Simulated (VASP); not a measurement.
Runs of VASP 6.6.1 on ZrB. The structure is cubic, space group Fm-3m (No. 225). Conventional cell: a = 4.863 Å, b = 4.863 Å, c = 4.863 Å, α = 90.00°, β = 90.00°, γ = 90.00°. Zr (site symmetry m-3m) has 6 B at 2.43 Å as nearest neighbours. Around B (site symmetry m-3m) lie 6 Zr at 2.43 Å. 

| task | cell | k mesh | cutoff (eV) | mesh quality | gap on the mesh (eV) | pressure (GPa) | relaxed volume (Å³/atom) |
| --- | --- | --- | --- | --- | --- | --- | --- |
| relaxation of cell and atoms | relaxed | 14 × 14 × 14 | 600 | not flagged | none | 0.0 | (a) |
| single point | Fm-3m, 14.37 Å³/atom | 8 × 8 × 8 | 520 | not flagged | none | -0.1 | - |
| single point | Fm-3m, 12.57 Å³/atom | 6 × 6 × 6 | 520 | coarse | none | 29.0 | - |
| relaxation of cell and atoms | relaxed | 8 × 8 × 8 | 600 | not flagged | none | -0.1 | 14.38 |
| single point | Fm-3m, 14.35 Å³/atom | 14 × 14 × 14 | 520 | not flagged | none | 0.1 | - |

Alike in all rows: level PBE+D3(BJ); potentials or basis VASP PAW PBE potentials, release 64 (Zr_sv, B); no spin polarisation; smearing gaussian 0.1 eV.

Task: Estimate the missing entries.

Result: (a) 14.36.

Caveats: some runs use coarse meshes; pairwise dispersion overbinds metals, which lowers pressure and volume; the pressure on the cell as given is tens of GPa (some runs); the volume moved by +14 % from the deposited cell, more than functionals usually miss (some runs).

A k mesh can miss the band edges, and the runs leave out spin-orbit coupling on Zr.

A gap of «none» marks a metal or a gap under the smearing width.

Wall-clock times with 2 atoms in the input: PBE+D3(BJ) single point (3 runs), 5 to 24 s each; PBE+D3(BJ) cell relaxation (2 runs), 24 to 45 s each. They ran on one MPI rank of AMD EPYC 9R45 (Zen 5). Launch command: `mpirun -np 1 vasp_std > vasp.out`. Each time covers all that its run computed. The hosts were shared with other jobs.
